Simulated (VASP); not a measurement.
# HfTi (P-6m2) in VASP: single point with PBEsol

Aim: the single point of HfTi with PBEsol.

Everything below comes from runs of VASP 6.6.1. Logs are shortened: lines on timing, memory, paths and dates and some standing lists are left out, and cuts for length are marked.

## Step 1: The cell of the first run

Symmetry: P-6m2, No. 187, hexagonal system. Conventional cell: a = 3.086 Å, b = 3.086 Å, c = 4.829 Å, α = 90.00°, β = 90.00°, γ = 120.00°. Within 4.0 Å of Hf (site symmetry -6m2) lie 6 Ti at 3.00 Å and 6 Hf at 3.09 Å. Within 4.0 Å of Ti (site symmetry -6m2) lie 6 Hf at 3.00 Å and 6 Ti at 3.09 Å.

## Step 2: Single point, PBEsol

INCAR reads:

```
SYSTEM = HfTi
PREC = Accurate ; ENCUT = 500
EDIFF = 1E-6 ; ISMEAR = 0
SIGMA = 0.1 ; LREAL = .False.
LASPH = .True. ; NELM = 120
ALGO = Normal ; ISIF = 2
LWAVE = .False. ; LCHARG = .False.
GGA = PS ; NBANDS = 18
GGA_COMPAT = .False.
```

KPOINTS reads:

```
regular mesh
0
Gamma
  8 8 4
  0 0 0
```

POSCAR reads:

```
HfTi
1.0
    3.0861483000      0.0000000000      0.0000000000
   -1.5430741500      2.6726828300      0.0000000000
    0.0000000000      0.0000000000      4.8292593400
Hf Ti
1 1
Direct
    0.6666666700      0.3333333300      0.5000000000
    0.3333333300      0.6666666700      0.0000000000
```

Potentials or basis: VASP PAW PBE potentials, release 64 (Hf_pv, Ti_sv).

On the command line:

```sh
$ cat potpaw_PBE.64/Hf_pv/POTCAR potpaw_PBE.64/Ti_sv/POTCAR > POTCAR
$ mpirun -np 1 vasp_std > vasp.out
```

OUTCAR:

```text
SYSTEM = HfTi
   PREC = Accurate
   ENCUT = 500
   EDIFF = 1E-6
   ISMEAR = 0
   LREAL = .False.
   LASPH = .True.
   NELM = 120
   ISIF = 2
   GGA = PS

 ion  position               nearest neighbor table
   1  0.667  0.333  0.500-   2 3.00   2 3.00   2 3.00   2 3.00   2 3.00   2 3.00
   2  0.333  0.667  0.000-   1 3.00   1 3.00   1 3.00   1 3.00   1 3.00   1 3.00

  LATTYP: Found a hexagonal cell.
 ALAT       =     3.0861483000
 C/A-ratio  =     1.5648176531

  Lattice vectors:

 A1 = (   3.0861483000,   0.0000000000,   0.0000000000)
 A2 = (  -1.5430741500,   2.6726828300,   0.0000000000)
 A3 = (   0.0000000000,   0.0000000000,   4.8292593400)

Analysis of symmetry for initial positions (statically):
=====================================================================
 Subroutine PRICEL returns:
 Original cell was already a primitive cell.

 Routine SETGRP: Setting up the symmetry group for a
 hexagonal supercell.

 Subroutine GETGRP returns: Found 12 space group operations
 (whereof 12 operations were pure point group operations)
 out of a pool of 24 trial point group operations.

The static configuration has the point symmetry D_3h.

Analysis of symmetry for dynamics (positions and initial velocities):
=====================================================================
 Subroutine PRICEL returns:
 Original cell was already a primitive cell.

 Routine SETGRP: Setting up the symmetry group for a
 hexagonal supercell.

 Subroutine GETGRP returns: Found 12 space group operations
 (whereof 12 operations were pure point group operations)
 out of a pool of 24 trial point group operations.

The dynamic configuration has the point symmetry D_3h.

 Subroutine INISYM returns: Found 12 space group operations
 (whereof 12 operations are pure point group operations),
 and found     1 'primitive' translations

----------------------------------------------------------------------------------------

                                     Primitive cell

  volume of cell :      39.8332

  direct lattice vectors                    reciprocal lattice vectors
     3.086148300  0.000000000  0.000000000     0.324028499  0.187077941  0.000000000
    -1.543074150  2.672682830  0.000000000     0.000000000  0.374155881  0.000000000
     0.000000000  0.000000000  4.829259340     0.000000000  0.000000000  0.207071091

  length of vectors
     3.086148300  3.086148302  4.829259340     0.374155882  0.374155881  0.207071091

  position of ions in fractional coordinates (direct lattice)
     0.666666670  0.333333330  0.500000000
     0.333333330  0.666666670  0.000000000

  ion indices of the primitive-cell ions
   primitive index   ion index
                 1           1
                 2           2

----------------------------------------------------------------------------------------

 KPOINTS: regular mesh

Automatic generation of k-mesh.
 Grid dimensions read from file:
 generate k-points for:    8    8    4

 Generating k-lattice:

  Cartesian coordinates                     Fractional coordinates (reciprocal lattice)
     0.040503562  0.023384743  0.000000000     0.125000000  0.000000000  0.000000000
     0.000000000  0.046769485  0.000000000     0.000000000  0.125000000  0.000000000
     0.000000000  0.000000000  0.051767773     0.000000000  0.000000000  0.250000000

  Length of vectors
     0.046769485  0.046769485  0.051767773

  Shift w.r.t. Gamma in fractional coordinates (k-lattice)
     0.000000000  0.000000000  0.000000000

 Subroutine IBZKPT returns following result:
 ===========================================

 Found     30 irreducible k-points:

 Following reciprocal coordinates:
            Coordinates               Weight
  0.000000  0.000000  0.000000      1.000000
  0.125000  0.000000  0.000000      6.000000
  0.250000  0.000000  0.000000      6.000000
  0.375000 -0.000000  0.000000      6.000000
  0.500000  0.000000  0.000000      3.000000
  0.125000  0.125000  0.000000      6.000000
[... 16 lines left out ...]
  0.250000  0.000000  0.500000      6.000000
  0.375000 -0.000000  0.500000      6.000000
 [... further k-points ...]
   k-points           NKPTS =     30   k-points in BZ     NKDIM =     30   number of bands    NBANDS=     18
   number of dos      NEDOS =    301   number of ions     NIONS =      2
   total plane-waves  NPLWV =  20736
   dimension x,y,z NGX =    24 NGY =   24 NGZ =   36
   dimension x,y,z NGXF=    48 NGYF=   48 NGZF=   72
   ions per type =               1   1
   NGX,Y,Z   is equivalent  to a cutoff of  12.93, 12.93, 12.39 a.u.
   NGXF,Y,Z  is equivalent  to a cutoff of  25.86, 25.86, 24.79 a.u.
 SYSTEM =  HfTi
   PREC   = accura    normal or accurate (medium, high low for compatibility)
   ISTART =      0    job   : 0-new  1-cont  2-samecut
   ICHARG =      2    charge: 1-file 2-atom 10-const
   ISPIN  =      1    spin polarized calculation?
   LNONCOLLINEAR =      F non collinear calculations
   LSORBIT =      F    spin-orbit coupling
   LASPH  =      T    aspherical Exc in radial PAW
   ENCUT  =  500.0 eV  36.75 Ry    6.06 a.u.   5.63  5.63  8.80*2*pi/ulx,y,z
   NELM   =    120;   NELMIN=  2; NELMDL= -5     # of ELM steps
   EDIFF  = 0.1E-05   stopping-criterion for ELM
   LREAL  =      F    real-space projection
   EDIFFG = 0.1E-04   stopping-criterion for IOM
   NSW    =      0    number of steps for IOM
   IBRION =     -1    ionic relax: 0-MD 1-quasi-New 2-CG
   NFREE  =      0    steps in history (QN), initial steepest desc. (CG)
   ISIF   =      2    stress and relaxation
   ISYM   =      2    0-nonsym 1-usesym 2-fastsym
   POTIM  = 0.5000    time-step for ionic-motion
   TEBEG  =    0.0;   TEEND  =   0.0 temperature during run
   PSTRESS=    0.0 pullay stress
   NELECT =      22.0000    total number of electrons
   NUPDOWN=      -1.0000    fix difference up-down
   EMIN   =  10.00;   EMAX   =-10.00  energy-range for DOS
   EFERMI =   0.00;   METHOD = LEGACY
   ISMEAR =     0;   SIGMA  =   0.10  broadening in eV -4-tet -1-fermi 0-gaus
   EFERMI_NEDOS =   21; number of points for ismear=-14 and -15
   IALGO  =     38    algorithm
   IMIX   =      4    mixing-type and parameters
     AMIX     =   0.40;   BMIX     =  1.00
     AMIX_MAG =   1.60;   BMIX_MAG =  1.00
  volume/ion in A,a.u.               =      19.92       134.40
  Fermi-wavevector in a.u.,A,eV,Ry     =   1.343180  2.538242 24.546705  1.804132
  Thomas-Fermi vector in A             =   2.471274
   LORBIT       =      0    0 simple, 1 ext, 2 COOP (PROOUT), +10 PAW based schemes
   GGA     = PS    functional components
   LHFCALC =     F    Hartree Fock is set to
   AEXX    =    0.0000 exact exchange contribution
   IVDW    =     0    specifies the selected vdW correction
   LEPSILON=     F    determine dielectric tensor
   LRPA    =     F    only Hartree local field effects (RPA)
 non-spin polarized calculation
 Gauss-broadening in eV      SIGMA  =   0.10
  energy-cutoff  :      500.00
  volume of cell :       39.83
 maximum number of plane-waves:      1025
 NGX is ok and might be reduce to    24
   NGX = 11   NGY = 11   NGZ = 17

 number of electron      22.0000000 magnetization

 Free energy of the ion-electron system (eV)
  ---------------------------------------------------
  ext. energy  EPLUGINS =         0.00000000
  ---------------------------------------------------
  free energy    TOTEN  =       -18.73922545 eV

  energy without entropy =      -18.73103962  energy(sigma->0) =      -18.73513254

 E-fermi :   6.2842     XC(G=0): -11.4782

 val. band max:        6.2626666637   @ k =   0.2500   0.2500   0.5000
 cond. band min:       6.2881294281   @ k =   0.3750   0.2500   0.2500
 fundamental gap:      0.0254627644
 Fermi energy:         6.2841997008

 k-point     1 :       0.0000    0.0000    0.0000
  band No.  band energies     occupation
      1     -50.4992      2.00000
      2     -26.9459      2.00000
      3     -26.6597      2.00000
      4     -26.6597      2.00000
      5     -24.1107      2.00000
      6     -23.6750      2.00000
[... 10 lines left out ...]
     17       8.0690      0.00000
     18      11.1573      0.00000

 k-point     2 :       0.1250    0.0000    0.0000
  band No.  band energies     occupation
      1     -50.4935      2.00000
      2     -26.9334      2.00000
      3     -26.7029      2.00000
      4     -26.6701      2.00000
      5     -24.1016      2.00000
      6     -23.7975      2.00000
[... 10 lines left out ...]
     17       8.5284      0.00000
     18      11.2074      0.00000

 k-point     3 :       0.2500    0.0000    0.0000
  band No.  band energies     occupation
      1     -50.4796      2.00000
      2     -26.9031      2.00000
      3     -26.8063      2.00000
      4     -26.6951      2.00000
      5     -24.0832      2.00000
      6     -24.0793      2.00000
[... 10 lines left out ...]
     17       9.8681      0.00000
     18      11.2838      0.00000

 k-point     4 :       0.3750   -0.0000    0.0000
  band No.  band energies     occupation
      1     -50.4656      2.00000
      2     -26.9085      2.00000
      3     -26.8729      2.00000
      4     -26.7199      2.00000
      5     -24.3560      2.00000
      6     -24.0565      2.00000
[... 10 lines left out ...]
     17      11.3184      0.00000
     18      11.8140      0.00000

 k-point     5 :       0.5000    0.0000    0.0000
  band No.  band energies     occupation
      1     -50.4598      2.00000
      2     -26.9505      2.00000
      3     -26.8604      2.00000
      4     -26.7302      2.00000
      5     -24.4656      2.00000
      6     -24.0470      2.00000
[... 10 lines left out ...]
     17      11.3243      0.00000
     18      13.1757      0.00000

 k-point     6 :       0.1250    0.1250    0.0000
  band No.  band energies     occupation
      1     -50.4837      2.00000
      2     -26.9120      2.00000
      3     -26.7713      2.00000
      4     -26.6927      2.00000
      5     -24.0859      2.00000
      6     -23.9874      2.00000
[... 10 lines left out ...]
     17       9.5470      0.00000
     18      11.1428      0.00000

 k-point     7 :       0.2500    0.1250    0.0000
  band No.  band energies     occupation
      1     -50.4697      2.00000
      2     -26.8818      2.00000
      3     -26.8635      2.00000
      4     -26.7283      2.00000
      5     -24.2361      2.00000
      6     -24.0632      2.00000
[... 10 lines left out ...]
     17      11.0131      0.00000
     18      11.2970      0.00000

 k-point     8 :       0.3750    0.1250    0.0000
  band No.  band energies     occupation
      1     -50.4598      2.00000
      2     -26.9278      2.00000
      3     -26.8605      2.00000
      4     -26.7537      2.00000
      5     -24.4048      2.00000
      6     -24.0468      2.00000
[... 10 lines left out ...]
     17      10.9336      0.00000
     18      12.4541      0.00000
[... 229 lines left out ...]
     17      10.1827      0.00000
     18      12.8923      0.00000

 k-point    20 :       0.3750    0.2500    0.2500
  band No.  band energies     occupation
      1     -50.4557      2.00000
      2     -26.9032      2.00000
      3     -26.8605      2.00000
      4     -26.8223      2.00000
      5     -24.3173      2.00000
      6     -24.1096      2.00000
[... 10 lines left out ...]
     17      10.3450      0.00000
     18      12.6498      0.00000

 k-point    21 :       0.0000    0.0000    0.5000
  band No.  band energies     occupation
      1     -50.4996      2.00000
      2     -26.9004      2.00000
      3     -26.6588      2.00000
      4     -26.6588      2.00000
      5     -24.1790      2.00000
      6     -23.6764      2.00000
[... 10 lines left out ...]
     17       9.2356      0.00000
     18      11.1547      0.00000

 k-point    22 :       0.1250    0.0000    0.5000
  band No.  band energies     occupation
      1     -50.4938      2.00000
      2     -26.8962      2.00000
      3     -26.7046      2.00000
      4     -26.6689      2.00000
      5     -24.1574      2.00000
      6     -23.7953      2.00000
[... 10 lines left out ...]
     17       9.4422      0.00000
     18      10.9280      0.00000

 k-point    23 :       0.2500    0.0000    0.5000
  band No.  band energies     occupation
      1     -50.4797      2.00000
      2     -26.8863      2.00000
      3     -26.8135      2.00000
      4     -26.6933      2.00000
      5     -24.1059      2.00000
      6     -24.0726      2.00000
[... 10 lines left out ...]
     17      10.3960      0.00000
     18      10.6416      0.00000

 k-point    24 :       0.3750   -0.0000    0.5000
  band No.  band energies     occupation
      1     -50.4656      2.00000
      2     -26.9199      2.00000
      3     -26.8773      2.00000
      4     -26.7175      2.00000
      5     -24.3370      2.00000
      6     -24.0553      2.00000
[... 10 lines left out ...]
     17      10.2668      0.00000
     18      10.7142      0.00000

 [... further k-points ...]

------------------------ aborting loop because EDIFF is reached ----------------------------------------

  FORCE on cell =-STRESS in cart. coord.  units (eV):
  Direction    XX          YY          ZZ          XY          YZ          ZX
  --------------------------------------------------------------------------------------
  -------------------------------------------------------------------------------------
  Total       -0.9247432     -0.9247432     -1.0704280      0.0000000      0.0000000      0.0000000
  in kB      -37.1952059    -37.1952060    -43.0549692      0.0000000      0.0000000      0.0000000
  external PRESSURE =     -39.1484604 kB  Pullay stress =       0.0000000 kB

 VOLUME and BASIS-vectors are now :
 -----------------------------------------------------------------------------
  energy-cutoff  :      500.00
  volume of cell :       39.83
      direct lattice vectors                 reciprocal lattice vectors
     3.086148300  0.000000000  0.000000000     0.324028499  0.187077941  0.000000000
    -1.543074150  2.672682830  0.000000000     0.000000000  0.374155881  0.000000000
     0.000000000  0.000000000  4.829259340     0.000000000  0.000000000  0.207071091

 POSITION                                       TOTAL-FORCE (eV/Angst)
 -----------------------------------------------------------------------------------
      1.54307      0.89089      2.41463        -0.000000      0.000000      0.000000
     -0.00000      1.78179      0.00000         0.000000      0.000000      0.000000
 -----------------------------------------------------------------------------------
    total drift:                                0.000026     -0.000015      0.000000

  FREE ENERGIE OF THE ION-ELECTRON SYSTEM (eV)
  ---------------------------------------------------
  free  energy   TOTEN  =       -18.7392254502 eV

  energy  without entropy=      -18.7310396215  energy(sigma->0) =      -18.73513254
```

Run time: 29 s. Hardware: 1 thread of Intel Xeon Platinum 8259CL at 2.50GHz (Skylake/Cascade Lake), shared host; peak memory 0.17 GiB.

Results:

```
Free energy            : -18.7392 eV
Pressure               : -3.9 GPa
Band gap on the k mesh : zero (bands 11 and 12 overlap by 1.03 eV)
```

Caveat: the cell stands under tension; the PAW data sets were made with another functional, which shifts forces and pressure a little; spin-orbit coupling is left out, which moves the levels of the heavy elements.
